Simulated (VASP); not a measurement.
# Which magnetic order does Mn3GeC take?, part 4 of 6

Wanted: the lowest of several collinear orders of Mn3GeC. The start is a cell from a database of measured crystal structures.

VASP 6.6.1, plane waves and PAW; the level of theory is named at each step.

Still holding for the runs below: The magnetic state follows from one typed start and may not be the lowest. The k-mesh is coarse for a metal. A U on the itinerant d states of such a compound is hard to justify; it moves the bands at the Fermi level and favours large moments.

So far. Step 4 (Magnetic order, start order fm, signs ++++++): The largest moment at the end is 4.39 μB, and the moments of the cell sum to 25.87 μB. Step 5 (Magnetic order, start order AFM 1, signs +++---): The largest moment at the end is 4.29 μB, and the moments of the cell sum to 0.04 μB.

## 6. Magnetic order, start order AFM 2, signs +-+-+-

Level of this step: r2SCAN, DFT+U (Mn d 3 eV), spin-polarised, from moments of both signs; plane waves and PAW (Ge, Mn, C) (VASP).

File INCAR:

```
SYSTEM = Mn3GeC
PREC = Normal
ENCUT = 480
EDIFF = 1E-06
NELM = 150
ISMEAR = 0
SIGMA = 0.05
LREAL = .FALSE.
ALGO = Normal
METAGGA = R2SCAN
LASPH = .TRUE.
NBANDS = 49
ISPIN = 2
MAGMOM = 0 0 4 -4 4 -4 4 -4 0 0
LDAU = .TRUE.
LDAUTYPE = 2
LDAUL = -1 2 -1
LDAUU = 0 3 0
LDAUJ = 0 0 0
LDAUPRINT = 1
LMAXMIX = 4
LORBIT = 11
LWAVE = .FALSE.
LCHARG = .FALSE.
KPAR = 2
AMIX = 0.2
BMIX = 1E-04
AMIX_MAG = 0.8
BMIX_MAG = 1E-04
```

File POSCAR:

```
Mn3GeC
1.0
   -3.0117956475      3.0117956475      4.2658297577
    3.0117956475     -3.0117956475      4.2658297577
    3.0117956475      3.0117956475     -4.2658297577
Ge Mn C
2 6 2
Direct
    0.2500000000      0.7500000000      0.5000000000
    0.7500000000      0.2500000000      0.5000000000
    0.7500000000      0.7500000000      0.0000000000
    0.2500000000      0.2500000000      0.0000000000
    0.7759120060      0.7240879940      0.5000000000
    0.2759120060      0.7759120060      0.0518240120
    0.2240879940      0.2759120060      0.5000000000
    0.7240879940      0.2240879940      0.9481759880
    0.5000000000      0.5000000000      0.0000000000
    0.0000000000      0.0000000000      0.0000000000
```

File KPOINTS:

```
Automatic mesh
0
Gamma
5 5 5
0 0 0
```

PAW data sets: Ge, Mn and C (PBE family, release 64).

Started as:

```console
mpirun -np 2 vasp_std
```

What it wrote:

```text
[... set-up lines as in an earlier step ...]
 entering main loop
       N       E                     dE             d eps       ncg     rms          rms(c)
DAV:   1     0.434943198037E+03    0.43494E+03   -0.21309E+04  3528   0.121E+03
DAV:   2    -0.709414803957E+02   -0.50588E+03   -0.47946E+03  3528   0.331E+02
DAV:   3    -0.137983882963E+03   -0.67042E+02   -0.61707E+02  5135   0.144E+02
DAV:   4    -0.143629407755E+03   -0.56455E+01   -0.54973E+01  5710   0.455E+01
[...]
DAV:  15    -0.128301965751E+03   -0.19004E-04   -0.72518E-05  5533   0.541E-02    0.304E-02
DAV:  16    -0.128301963650E+03    0.21015E-05   -0.15376E-05  4712   0.281E-02    0.178E-02
DAV:  17    -0.128301963654E+03   -0.43660E-08   -0.65095E-06  4909   0.155E-02
   1 F= -.12830196E+03 E0= -.12829866E+03  d E =-.660055E-02  mag=     0.0000
```

Wall time 4.1 min (2 MPI ranks of Intel Xeon Platinum 8375C at 2.90GHz (Ice Lake), shared host); peak memory 0.66 GiB.

From OUTCAR (step 6):

```text
  Total       -3.0255155     -3.0255155     -4.2893901      0.0000000     -0.0000000      0.0000000
  in kB      -31.3181034    -31.3181034    -44.4008833      0.0000000     -0.0000000      0.0000000
  external PRESSURE =     -35.6790300 kB  Pullay stress =       0.0000000 kB

 POSITION                                       TOTAL-FORCE (eV/Angst)
 -----------------------------------------------------------------------------------
      3.01180     -0.00000      2.13291        -0.000000     -0.000000     -0.000000
     -0.00000      3.01180      2.13291        -0.000000     -0.000000     -0.000000
      0.00000      0.00000      6.39874        -0.000000     -0.000000     -0.000000
      0.00000      0.00000      2.13291        -0.000000     -0.000000     -0.000000
      1.34981      1.66198      4.26583         0.044760     -0.044760     -0.000000
      1.66198     -1.34981      4.26583        -0.044760     -0.044760      0.000000
      1.66198      1.34981      0.00000        -0.044760      0.044760     -0.000000
      1.34981      4.36161      0.00000         0.044760      0.044760      0.000000
      0.00000      0.00000      4.26583        -0.000000     -0.000000     -0.000000
      0.00000      0.00000      0.00000        -0.000000     -0.000000     -0.000000
 -----------------------------------------------------------------------------------
    total drift:                               -0.000024      0.000024     -0.000000

  FREE ENERGIE OF THE ION-ELECTRON SYSTEM (eV)
  ---------------------------------------------------
  free  energy   TOTEN  =      -128.3019636540 eV

  energy  without entropy=     -128.2953631035  energy(sigma->0) =     -128.29866338

 magnetization (x)
# of ion       s       p       d       tot
------------------------------------------
    1        0.000   0.000   0.000   0.000
    2        0.000   0.000   0.000   0.000
    3        0.070   0.046   4.153   4.269
    4       -0.070  -0.046  -4.153  -4.269
    5        0.063   0.037   4.188   4.288
    6       -0.063  -0.037  -4.188  -4.288
    7        0.063   0.037   4.188   4.288
    8       -0.063  -0.037  -4.188  -4.288
    9        0.000   0.000   0.000   0.000
   10        0.000   0.000   0.000   0.000
--------------------------------------------------
tot          0.000  -0.000  -0.000  -0.000

[... 2 parts as in an earlier step ...]

[... 1 further part left out ...]
[key lines of the parts left out:]
E-fermi :   4.8934
```

Spin moment in the PAW sphere by atom:

```
atom  spin moment in the PAW sphere (μB)
 Ge1                                0.00
 Ge2                                0.00
 Mn3                                4.27
 Mn4                               -4.27
 Mn5                                4.29
 Mn6                               -4.29
 Mn7                                4.29
 Mn8                               -4.29
  C9                                0.00
 C10                                0.00
```

The largest moment at the end is 4.29 μB, and the moments of the cell sum to 0.00 μB.

## 7. Magnetic order, start order AFM 3, signs +-++--

Edit INCAR of step 6 so:

```diff
@@ -13,3 +13,3 @@
 ISPIN = 2
-MAGMOM = 0 0 4 -4 4 -4 4 -4 0 0
+MAGMOM = 0 0 4 -4 4 4 -4 -4 0 0
 LDAU = .TRUE.
```

POSCAR is that of step 6.

KPOINTS is that of step 6.

Started as:

```console
mpirun -np 2 vasp_std
```

What it wrote:

```text
[... set-up lines as in an earlier step ...]
 entering main loop
       N       E                     dE             d eps       ncg     rms          rms(c)
DAV:   1     0.439520483144E+03    0.43952E+03   -0.21457E+04  7644   0.121E+03
DAV:   2    -0.690988999466E+02   -0.50862E+03   -0.48200E+03  7644   0.332E+02
DAV:   3    -0.137046351508E+03   -0.67947E+02   -0.62399E+02 11175   0.145E+02
DAV:   4    -0.142965147016E+03   -0.59188E+01   -0.57295E+01 12375   0.467E+01
[...]
DAV:  16    -0.128149770282E+03   -0.30796E-05   -0.31192E-05 11172   0.477E-02    0.204E-02
DAV:  17    -0.128149767939E+03    0.23437E-05   -0.10360E-05 10845   0.203E-02    0.121E-02
DAV:  18    -0.128149767951E+03   -0.12375E-07   -0.11741E-06  5467   0.780E-03
   1 F= -.12814977E+03 E0= -.12814677E+03  d E =-.599414E-02  mag=     0.0000
```

The job ended after 7.6 min (2 MPI ranks; peak memory 0.94 GiB).

Parts of OUTCAR (step 7):

```text
  Total       -3.8617888     -3.7172431     -2.9298034      0.0000000      0.0000000      0.1426700
  in kB      -39.9746429    -38.4784030    -30.3273557      0.0000000      0.0000000      1.4768244
  external PRESSURE =     -36.2601338 kB  Pullay stress =       0.0000000 kB

 POSITION                                       TOTAL-FORCE (eV/Angst)
 -----------------------------------------------------------------------------------
      3.01180     -0.00000      2.13291         0.000000     -0.069551     -0.000000
     -0.00000      3.01180      2.13291        -0.000000      0.069551      0.000000
      0.00000      0.00000      6.39874        -0.000000     -0.006317      0.000000
      0.00000      0.00000      2.13291        -0.000000      0.006317      0.000000
      1.34981      1.66198      4.26583         0.110391     -0.044131      0.012739
      1.66198     -1.34981      4.26583        -0.110391     -0.044131     -0.012739
      1.66198      1.34981      0.00000        -0.110391      0.044131     -0.012739
      1.34981      4.36161      0.00000         0.110391      0.044131      0.012739
      0.00000      0.00000      4.26583        -0.000000      0.000000      0.000000
      0.00000      0.00000      0.00000        -0.000000      0.000000      0.000000
 -----------------------------------------------------------------------------------
    total drift:                                0.000000     -0.000000      0.000000

  FREE ENERGIE OF THE ION-ELECTRON SYSTEM (eV)
  ---------------------------------------------------
  free  energy   TOTEN  =      -128.1497679511 eV

  energy  without entropy=     -128.1437738139  energy(sigma->0) =     -128.14677088

 magnetization (x)
# of ion       s       p       d       tot
------------------------------------------
    1       -0.004  -0.014  -0.000  -0.018
    2        0.004   0.014   0.000   0.018
    3        0.070   0.045   4.171   4.286
    4       -0.070  -0.045  -4.171  -4.286
    5        0.068   0.045   4.177   4.290
    6        0.068   0.045   4.177   4.290
    7       -0.068  -0.045  -4.177  -4.290
    8       -0.068  -0.045  -4.177  -4.290
    9        0.000   0.000   0.000   0.000
   10        0.000   0.000   0.000   0.000
--------------------------------------------------
tot          0.000   0.000  -0.000  -0.000

[... 1 part as in an earlier step ...]

[... 2 further parts left out ...]
[key lines of the parts left out:]
E-fermi :   4.9621
```

The largest moment at the end is 4.29 μB, and the moments of the cell sum to 0.00 μB.

## 8. Magnetic order, start order ferri 4, signs +-++++

Edit INCAR of step 7 so:

```diff
@@ -13,3 +13,3 @@
 ISPIN = 2
-MAGMOM = 0 0 4 -4 4 4 -4 -4 0 0
+MAGMOM = 0 0 4 -4 4 4 4 4 0 0
 LDAU = .TRUE.
```

POSCAR is that of step 7.

KPOINTS is that of step 7.

Started as:

```console
mpirun -np 2 vasp_std
```

What it wrote:

```text
[... set-up lines as in an earlier step ...]
 entering main loop
       N       E                     dE             d eps       ncg     rms          rms(c)
DAV:   1     0.437094465200E+03    0.43709E+03   -0.22102E+04  3528   0.125E+03
DAV:   2    -0.700356189040E+02   -0.50713E+03   -0.47920E+03  3528   0.330E+02
DAV:   3    -0.136816852472E+03   -0.66781E+02   -0.60709E+02  5135   0.139E+02
DAV:   4    -0.142161995830E+03   -0.53451E+01   -0.51843E+01  5684   0.431E+01
[...]
DAV:  15    -0.128631463546E+03   -0.22251E-04   -0.60547E-05  5494   0.654E-02    0.413E-02
DAV:  16    -0.128631463977E+03   -0.43104E-06   -0.23623E-05  5194   0.312E-02    0.222E-02
DAV:  17    -0.128631464142E+03   -0.16505E-06   -0.51541E-06  4339   0.166E-02
   1 F= -.12863146E+03 E0= -.12863108E+03  d E =-.770520E-03  mag=    16.0319
```

The job ended after 3.5 min (2 MPI ranks; peak memory 0.66 GiB).

From OUTCAR (step 8):

```text
  Total       -2.6873741     -2.6873741     -2.7980572      0.0000000     -0.0000000      0.0000000
  in kB      -27.8178902    -27.8178902    -28.9636075      0.0000000     -0.0000000      0.0000000
  external PRESSURE =     -28.1997960 kB  Pullay stress =       0.0000000 kB

 POSITION                                       TOTAL-FORCE (eV/Angst)
 -----------------------------------------------------------------------------------
      3.01180     -0.00000      2.13291        -0.000000      0.000000     -0.000000
     -0.00000      3.01180      2.13291        -0.000000      0.000000     -0.000000
      0.00000      0.00000      6.39874        -0.000000      0.000000     -0.000000
      0.00000      0.00000      2.13291        -0.000000      0.000000     -0.000000
      1.34981      1.66198      4.26583         0.062996     -0.062996     -0.000000
      1.66198     -1.34981      4.26583        -0.062996     -0.062996     -0.000000
      1.66198      1.34981      0.00000        -0.062996      0.062996     -0.000000
      1.34981      4.36161      0.00000         0.062996      0.062996     -0.000000
      0.00000      0.00000      4.26583        -0.000000      0.000000      0.600972
      0.00000      0.00000      0.00000        -0.000000      0.000000     -0.600972
 -----------------------------------------------------------------------------------
    total drift:                               -0.000019      0.000019      0.000000

  FREE ENERGIE OF THE ION-ELECTRON SYSTEM (eV)
  ---------------------------------------------------
  free  energy   TOTEN  =      -128.6314641418 eV

  energy  without entropy=     -128.6306936218  energy(sigma->0) =     -128.63107888

 magnetization (x)
# of ion       s       p       d       tot
------------------------------------------
    1        0.041  -0.310   0.005  -0.264
    2        0.041  -0.310   0.005  -0.264
    3        0.071   0.038   4.173   4.282
    4       -0.069  -0.049  -4.251  -4.368
    5        0.067   0.032   4.201   4.301
    6        0.067   0.032   4.201   4.301
    7        0.067   0.032   4.201   4.301
    8        0.067   0.032   4.201   4.301
    9       -0.029  -0.212   0.000  -0.240
   10       -0.029  -0.212   0.000  -0.240
--------------------------------------------------
tot          0.297  -0.926  16.738  16.109

[... 2 parts as in an earlier step ...]

[... 1 further part left out ...]
[key lines of the parts left out:]
E-fermi :   5.0362
```

The largest moment at the end is 4.37 μB, and the moments of the cell sum to 16.03 μB.

## 9. Side by side

Times are for 2 MPI ranks of Intel Xeon Platinum 8375C at 2.90GHz (Ice Lake), shared host. The series side by side:

```
no.  start order  energy at zero smearing less the lowest (eV)  moment of the cell, from the last line of the log (μB)     time  memory (GiB)
  1           fm                                       0.07052                                                   25.87  3.9 min          0.65
  2        afm 1                                        0.3446                                                  0.0437  5.4 min          0.77
  3        afm 2                                        0.3324                                                       0  4.1 min          0.66
  4        afm 3                                        0.4843                                                       0  7.6 min          0.94
  5      ferri 4                                             0                                                   16.03  3.5 min          0.66
```

[end of part 4 of 6]

[Lines on the potential files, build, host, timing and source positions are cut from VASP's logs without a mark.]

[Logs are printed without paths, hosts, clocks, repeated set-up lines and the standing remarks that a program may print on its own settings, such as how far it seeks lower states.]

[Hosts, paths, dates, database ids (printed as entryN), source tags and the programs' standing remarks are cut or masked in the printed files.]

[In band tables of VASP the shares of atoms and orbitals are scaled to a sum of 1 inside the atoms' spheres.]

[Runs that stopped without an error message from VASP are left out.]
